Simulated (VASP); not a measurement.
## LaOs2: single point with r2SCAN

The system is LaOs2.

```xyz
6
Lattice="0.0000 3.9276 3.9276 3.9276 0.0000 3.9276 3.9276 3.9276 0.0000" Properties=species:S:1:pos:R:3 pbc="T T T"
La    0.0000    0.0000    0.0000
La    1.9638    1.9638    1.9638
Os    4.9095    4.9095    4.9095
Os    4.9095    2.9457    2.9457
Os    2.9457    2.9457    4.9095
Os    2.9457    4.9095    2.9457
```

- Program: VASP 6.6.1
- Task: single point
- Functional: r2SCAN
- Potentials or basis: VASP PAW PBE potentials, release 64 (La, Os)
- Cutoff: 520 eV
- k mesh: 8 × 8 × 8
- Occupations: gaussian, width 0.1438 eV
- Spin: no spin polarisation

- Pressure: -8.8 GPa
- Band gap on the k mesh: zero (band 27 reaches 8.78 eV, above the bottom of band 28 at 8.04 eV)

Levels at points of the mesh, in eV from the Fermi level:
| k point | band 23 | band 24 | band 25 | band 26 | band 27 | band 28 | band 29 | band 30 | band 31 | band 32 |
| --- | --- | --- | --- | --- | --- | --- | --- | --- | --- | --- |
| (0.00, 0.00, 0.00) | -0.27 | 0.13 | 0.13 | 0.13 | 0.22 | 0.22 | 0.89 | 0.89 | 0.89 | 1.09 |
| (0.50, 0.00, 0.00) | -1.28 | -1.28 | -0.12 | -0.03 | -0.03 | 0.64 | 0.64 | 1.26 | 1.26 | 1.40 |
| (0.50, 0.50, 0.00) | -1.79 | -1.79 | -1.42 | -1.42 | 0.20 | 0.20 | 0.38 | 0.38 | 1.53 | 1.53 |

Wall time 13 min on 1 thread of Intel Xeon 6975P-C, with other jobs on the host, peak memory 0.37 GiB.

Caveat: the PAW data sets were made with another functional, which shifts forces and pressure a little; spin-orbit coupling is left out, which moves the levels of the heavy elements.
